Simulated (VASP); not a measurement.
Set up this calculation in VASP 6.6.1, as the native input.

- Task: single point
- Functional: PBE
- Potentials or basis: VASP PAW PBE potentials, release 64 (Br, Cu, K_sv, F)
- Cutoff: 520 eV
- k mesh: 5 × 5 × 4
- Occupations: fermi-dirac, width 0.05 eV
- Spin: no spin polarisation
- Further INCAR settings: ALGO = Normal; EDIFF = 1e-07; NBANDS = 38

The structure of K2CuBr2F2 lies in POSCAR:

```
K2CuBr2F2
1.0
    5.0293070000      0.0000000000      0.0000000000
    0.0000000000      5.0293070000      0.0000000000
    0.0000000000      0.0000000000      6.6348630000
Br Cu K F
2 1 2 2
Direct
    0.5012890000      0.0132910000     -0.0067450000
   -0.0042340000      0.5128210000      0.0038740000
    0.0023620000      0.0012080000      0.0047110000
    0.4928900000      0.0068110000      0.5016320000
   -0.0079600000      0.5071560000      0.4983830000
    0.4923310000      0.5070640000      0.5047640000
   -0.0008190000     -0.0029970000      0.4906150000
```

The cell comes from a database or a generator and needn't be the stable form of this composition.

The cell isn't the ideal one: atoms moved at random, drawn with an rms of 0.05 Å.

These files were run (other wordings do the same):

INCAR

```
  ALGO = Normal
  EDIFF = 1E-7
  ENCUT = 520
  GGA = PE
  ISIF = 2
  ISMEAR = -1
  LASPH = T
  LCHARG = T
  LELF = T
  LREAL = F
  LVHAR = T
  LWAVE = F
  NBANDS = 38
  NELM = 60
  PREC = Accurate
  SIGMA = 0.05
```

KPOINTS

```
k-points
0
Gamma
  5 5 4
```

Potentials or basis: VASP PAW PBE potentials, release 64 (Br, Cu, K_sv, F).

Launch:

```bash
$ cat potpaw_PBE.64/Br/POTCAR potpaw_PBE.64/Cu/POTCAR potpaw_PBE.64/K_sv/POTCAR potpaw_PBE.64/F/POTCAR > POTCAR
$ mpirun -np 1 vasp_std > vasp.out
```

Results of the run:

```json
{
 "Pressure": "1.1 GPa",
 "Largest force": "0.268 eV/Å",
 "Band gap on the k mesh": "none (metal or under the smearing width)"
}
```

Caveat: an odd number of electrons without spin polarisation forces a metal; a magnetic or distorted state may lie lower; the run has no spin polarisation; semilocal functionals often make such compounds metallic where correlation or magnetic order opens a gap, which also shifts bond lengths.

Run time: 10 min on 1 thread of AMD EPYC 7R43 64-Core Processor (Zen 3) (shared host), peak memory 0.43 GiB.
